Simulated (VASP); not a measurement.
# NaLiICl (P1) in VASP: single point with PBEsol

Aim: the single point of NaLiICl with PBEsol.

Everything below comes from runs of VASP 6.6.1. Logs are shortened: lines on timing, memory, paths and dates and some standing lists are left out, and cuts for length are marked.

### Step 1. The cell of the first run

The typed cell holds 16 atoms: a = 8.237 Å, b = 8.237 Å, c = 8.548 Å, α = 118.80°, β = 118.80°, γ = 90.00°.

### Step 2. Single point, PBEsol

INCAR

```
PREC = Accurate ; ENCUT = 650
EDIFF = 1E-6 ; ISMEAR = -1
SIGMA = 0.0689 ; LREAL = Auto
LASPH = T ; NELM = 120
ALGO = Normal ; ISIF = 2
LWAVE = F ; LCHARG = F
GGA = PS ; NBANDS = 62
GGA_COMPAT = F ; ISYM = -1
```

KPOINTS

```
explicit points
4
Reciprocal
  0.25000000   0.25000000   0.25000000 2
  0.25000000   0.25000000   0.75000000 2
  0.25000000   0.75000000   0.25000000 2
  0.25000000   0.75000000   0.75000000 2
```

POSCAR

```
NaLiICl
1.0
    0.0000000000      8.2374674337      0.0000000000
   -8.2374674337      0.0000000000      0.0000000000
    4.1187337169     -4.1187337169      6.2565064181
Na Li I Cl
4 4 4 4
Direct
    0.5024257221      0.4999372145      0.4946533725
   -0.0083181193      0.4935669605      0.4954204140
    0.4985232111     -0.0061318947      0.4985269400
   -0.0050591814     -0.0045212733      0.4958337437
   -0.0160805452      0.5018884828      0.0001333012
    0.4865693335      0.5132862828      0.0027158927
    0.0179593692      0.0145840600      0.0098196974
    0.5190229545      0.0234314353      0.0171539822
    0.2479852211      0.2517676943     -0.0021270657
    0.7504363754      0.2477691378      0.0009144081
    0.2536015136      0.7509846029      0.0048170653
    0.7507612877      0.7514596820      0.0011289048
    0.2471513752      0.7506948531      0.4972383615
    0.7531576944      0.7539580617      0.5056323431
    0.2410818180      0.2451983745      0.4821141062
    0.7552392967      0.2437647405      0.5023265046
```

Potentials or basis: VASP PAW PBE potentials, release 64 (Na_pv, Li_sv, I, Cl).

Launch:

```sh
$ cat potpaw_PBE.64/Na_pv/POTCAR potpaw_PBE.64/Li_sv/POTCAR potpaw_PBE.64/I/POTCAR potpaw_PBE.64/Cl/POTCAR > POTCAR
$ mpirun -np 1 vasp_std > vasp.out
```

OUTCAR:

```text
PREC = Accurate
   ENCUT = 650
   EDIFF = 1E-6
   ISMEAR = -1
   LREAL = Auto
   LASPH = T
   NELM = 120
   ISIF = 2
   GGA = PS
   ISYM = -1

 ion  position               nearest neighbor table
   1  0.502  0.500  0.495-   9 3.11  12 3.17
   2  0.992  0.494  0.495-  10 3.09
   3  0.499  0.994  0.499-  11 3.09  10 3.14
   4  0.995  0.995  0.496-  12 3.10   9 3.14
   5  0.984  0.502  0.000-  12 2.81  10 2.85   9 3.00  11 3.00
   6  0.487  0.513  0.003-  11 2.74   9 2.89  12 2.94  10 3.08
   7  0.018  0.015  0.010-   9 2.79  11 2.91  10 2.92  12 3.04
   8  0.519  0.023  0.017-  10 2.75   9 2.91  12 2.94  11 3.06
   9  0.248  0.252  0.998-   7 2.79   6 2.89   8 2.91   5 3.00   1 3.11   4 3.14
  10  0.750  0.248  0.001-   8 2.75   5 2.85   7 2.92   6 3.08   2 3.09   3 3.14
  11  0.254  0.751  0.005-   6 2.74   7 2.91   5 3.00   8 3.06   3 3.09
  12  0.751  0.751  0.001-   5 2.81   8 2.94   6 2.94   7 3.04   4 3.10   1 3.17
  13  0.247  0.751  0.497-
  14  0.753  0.754  0.506-
  15  0.241  0.245  0.482-
  16  0.755  0.244  0.502-

IMPORTANT INFORMATION: All symmetrisations will be switched off!
NOSYMM: (Re-)initialisation of all symmetry stuff for point group C_1.

----------------------------------------------------------------------------------------

                                     Primitive cell

  volume of cell :     424.5407

  direct lattice vectors                    reciprocal lattice vectors
     0.000000000  8.237467434  0.000000000     0.000000000  0.121396535  0.079916804
    -8.237467434  0.000000000  0.000000000    -0.121396535  0.000000000  0.079916804
     4.118733717 -4.118733717  6.256506418     0.000000000  0.000000000  0.159833609

  length of vectors
     8.237467434  8.237467434  8.548204924     0.145340339  0.145340339  0.159833609

  position of ions in fractional coordinates (direct lattice)
     0.502425722  0.499937215  0.494653372
     0.991681881  0.493566960  0.495420414
     0.498523211  0.993868105  0.498526940
     0.994940819  0.995478727  0.495833744
     0.983919455  0.501888483  0.000133301
     0.486569334  0.513286283  0.002715893
[... 8 lines left out ...]
     0.241081818  0.245198374  0.482114106
     0.755239297  0.243764740  0.502326505

  ion indices of the primitive-cell ions
   primitive index   ion index
                 1           1
                 2           2
                 3           3
                 4           4
                 5           5
                 6           6
[... 8 lines left out ...]
                15          15
                16          16

----------------------------------------------------------------------------------------

 KPOINTS: explicit points

Read explicit list of k-points.

 Found      4 k-points:

 Following reciprocal coordinates:
            Coordinates               Weight
  0.250000  0.250000  0.250000      0.250000
  0.250000  0.250000  0.750000      0.250000
  0.250000  0.750000  0.250000      0.250000
  0.250000  0.750000  0.750000      0.250000
   k-points           NKPTS =      4   k-points in BZ     NKDIM =      4   number of bands    NBANDS=     62
   number of dos      NEDOS =    301   number of ions     NIONS =     16
   total plane-waves  NPLWV = 352800
   dimension x,y,z NGX =    70 NGY =   70 NGZ =   72
   dimension x,y,z NGXF=   140 NGYF=  140 NGZF=  144
   ions per type =               4   4   4   4
   NGX,Y,Z   is equivalent  to a cutoff of  14.13, 14.13, 14.00 a.u.
   NGXF,Y,Z  is equivalent  to a cutoff of  28.25, 28.25, 28.01 a.u.
 SYSTEM =  unknown system
   PREC   = accura    normal or accurate (medium, high low for compatibility)
   ISTART =      0    job   : 0-new  1-cont  2-samecut
   ICHARG =      2    charge: 1-file 2-atom 10-const
   ISPIN  =      1    spin polarized calculation?
   LNONCOLLINEAR =      F non collinear calculations
   LSORBIT =      F    spin-orbit coupling
   LASPH  =      T    aspherical Exc in radial PAW
   ENCUT  =  650.0 eV  47.77 Ry    6.91 a.u.  17.12 17.12 17.77*2*pi/ulx,y,z
   NELM   =    120;   NELMIN=  2; NELMDL= -5     # of ELM steps
   EDIFF  = 0.1E-05   stopping-criterion for ELM
   LREAL  =      T    real-space projection
   EDIFFG = 0.1E-04   stopping-criterion for IOM
   NSW    =      0    number of steps for IOM
   IBRION =     -1    ionic relax: 0-MD 1-quasi-New 2-CG
   NFREE  =      0    steps in history (QN), initial steepest desc. (CG)
   ISIF   =      2    stress and relaxation
   ISYM   =     -1    0-nonsym 1-usesym 2-fastsym
   POTIM  = 0.5000    time-step for ionic-motion
   TEBEG  =    0.0;   TEEND  =   0.0 temperature during run
   PSTRESS=    0.0 pullay stress
   NELECT =      96.0000    total number of electrons
   NUPDOWN=      -1.0000    fix difference up-down
   EMIN   =  10.00;   EMAX   =-10.00  energy-range for DOS
   EFERMI =   0.00;   METHOD = LEGACY
   ISMEAR =    -1;   SIGMA  =   0.07  broadening in eV -4-tet -1-fermi 0-gaus
   EFERMI_NEDOS =   21; number of points for ismear=-14 and -15
   IALGO  =     38    algorithm
   IMIX   =      4    mixing-type and parameters
     AMIX     =   0.40;   BMIX     =  1.00
     AMIX_MAG =   1.60;   BMIX_MAG =  1.00
  volume/ion in A,a.u.               =      26.53       179.06
  Fermi-wavevector in a.u.,A,eV,Ry     =   0.997376  1.884767 13.534509  0.994758
  Thomas-Fermi vector in A             =   2.129528
   LORBIT       =      0    0 simple, 1 ext, 2 COOP (PROOUT), +10 PAW based schemes
   GGA     = PS    functional components
   LHFCALC =     F    Hartree Fock is set to
   AEXX    =    0.0000 exact exchange contribution
   IVDW    =     0    specifies the selected vdW correction
   LEPSILON=     F    determine dielectric tensor
   LRPA    =     F    only Hartree local field effects (RPA)
 non-spin polarized calculation
  energy-cutoff  :      650.00
  volume of cell :      424.54
 maximum number of plane-waves:     15976
 NGX is ok and might be reduce to    70
   NGX = 35   NGY = 35   NGZ = 35

 number of electron      96.0000000 magnetization

 Free energy of the ion-electron system (eV)
  ---------------------------------------------------
  ext. energy  EPLUGINS =         0.00000000
  ---------------------------------------------------
  free energy    TOTEN  =       -51.69247899 eV

  energy without entropy =      -51.69247899  energy(sigma->0) =      -51.69247899

 E-fermi :   1.8889     XC(G=0):  -8.0183

 val. band max:        0.2192808658   @ k =   0.2500   0.7500   0.7500
 cond. band min:       5.2255716016   @ k =   0.2500   0.2500   0.7500
 fundamental gap:      5.0062907358
 Fermi energy:         1.8889065434

 k-point     1 :       0.2500    0.2500    0.2500
  band No.  band energies     occupation
      1     -43.9786      2.00000
      2     -43.9577      2.00000
      3     -43.9323      2.00000
      4     -43.8816      2.00000
      5     -21.2362      2.00000
      6     -21.2039      2.00000
[... 52 lines left out ...]
     59       7.3726      0.00000
     60       7.3843      0.00000

 k-point     2 :       0.2500    0.2500    0.7500
  band No.  band energies     occupation
      1     -43.9786      2.00000
      2     -43.9577      2.00000
      3     -43.9323      2.00000
      4     -43.8816      2.00000
      5     -21.2362      2.00000
      6     -21.2039      2.00000
[... 52 lines left out ...]
     59       7.3229      0.00000
     60       7.3929      0.00000

 k-point     3 :       0.2500    0.7500    0.2500
  band No.  band energies     occupation
      1     -43.9786      2.00000
      2     -43.9577      2.00000
      3     -43.9323      2.00000
      4     -43.8816      2.00000
      5     -21.2362      2.00000
      6     -21.2039      2.00000
[... 52 lines left out ...]
     59       7.4061      0.00000
     60       7.4568      0.00000

 k-point     4 :       0.2500    0.7500    0.7500
  band No.  band energies     occupation
      1     -43.9786      2.00000
      2     -43.9577      2.00000
      3     -43.9323      2.00000
      4     -43.8816      2.00000
      5     -21.2362      2.00000
      6     -21.2039      2.00000
[... 52 lines left out ...]
     59       7.4118      0.00000
     60       7.4292      0.00000
 [bands above 60 left out]

------------------------ aborting loop because EDIFF is reached ----------------------------------------

  FORCE on cell =-STRESS in cart. coord.  units (eV):
  Direction    XX          YY          ZZ          XY          YZ          ZX
  --------------------------------------------------------------------------------------
  -------------------------------------------------------------------------------------
  Total       -3.6451206     -3.6973952     -3.2091894      0.0599908     -0.0055813     -0.0049886
  in kB      -13.7563485    -13.9536278    -12.1111843      0.2263997     -0.0210634     -0.0188265
  external PRESSURE =     -13.2737202 kB  Pullay stress =       0.0000000 kB

 VOLUME and BASIS-vectors are now :
 -----------------------------------------------------------------------------
  energy-cutoff  :      650.00
  volume of cell :      424.54
      direct lattice vectors                 reciprocal lattice vectors
     0.000000000  8.237467434  0.000000000     0.000000000  0.121396535  0.079916804
    -8.237467434  0.000000000  0.000000000    -0.121396535  0.000000000  0.079916804
     4.118733717 -4.118733717  6.256506418     0.000000000  0.000000000  0.159833609

 POSITION                                       TOTAL-FORCE (eV/Angst)
 -----------------------------------------------------------------------------------
     -2.08087      2.10137      3.09480         0.005417     -0.077008      0.079125
     -2.02524      6.12844      3.09960        -0.042247      0.082470      0.100533
     -6.13366      2.05327      3.11904        -0.023776     -0.041078      0.028572
     -6.15802      6.15359      3.10219         0.011474      0.072711      0.025436
     -4.13374      8.10446      0.00083        -0.016087      0.143522      0.046481
     -4.21699      3.99691      0.01699         0.077618      0.171583      0.027836
[... 8 lines left out ...]
     -0.03411      0.00020      3.01635         0.013544      0.027286     -0.033847
      0.06095      4.15231      3.14281        -0.106113     -0.078931     -0.054659
 -----------------------------------------------------------------------------------
    total drift:                               -0.006204      0.000571      0.001389

  FREE ENERGIE OF THE ION-ELECTRON SYSTEM (eV)
  ---------------------------------------------------
  free  energy   TOTEN  =       -51.6924789927 eV

  energy  without entropy=      -51.6924789925  energy(sigma->0) =      -51.69247899
```

Wall time 2.2 min (1 thread of AMD EPYC 9R45 (Zen 5), shared host); peak memory 0.72 GiB.

Results:

| Quantity | Value |
| --- | --- |
| Free energy | -51.6925 eV |
| Pressure | -1.3 GPa |
| Largest force | 0.231 eV/Å |
| Band gap on the k mesh | 5.01 eV |

Forces on the atoms (eV/Å):
```
Na   0.005 -0.077  0.079
Na  -0.042  0.082  0.101
Na  -0.024 -0.041  0.029
Na   0.011  0.073  0.025
Li  -0.016  0.144  0.046
Li   0.078  0.172  0.028
Li   0.117 -0.122  0.100
Li   0.184 -0.136  0.033
I   -0.044  0.082 -0.010
I   -0.127 -0.003 -0.057
I   -0.110 -0.068 -0.103
I   -0.015 -0.044 -0.092
Cl   0.023  0.000 -0.045
Cl   0.053 -0.008 -0.046
Cl   0.014  0.027 -0.034
Cl  -0.106 -0.079 -0.055
```

Levels at points of the mesh, in eV from the valence-band top:
```
           k point  band 45  band 46  band 47  band 48  band 49  band 50  band 51  band 52
(0.25, 0.25, 0.25)    -0.37    -0.20    -0.09    -0.01     6.04     6.30     6.37     6.42
```

Caveat: the atoms stand as in a frame of molecular dynamics; the PAW data sets were made with another functional, which shifts forces and pressure a little; spin-orbit coupling is left out, which moves the levels of the heavy elements; a shifted mesh leaves out Γ, where band edges can lie. A k mesh can miss the band edges.
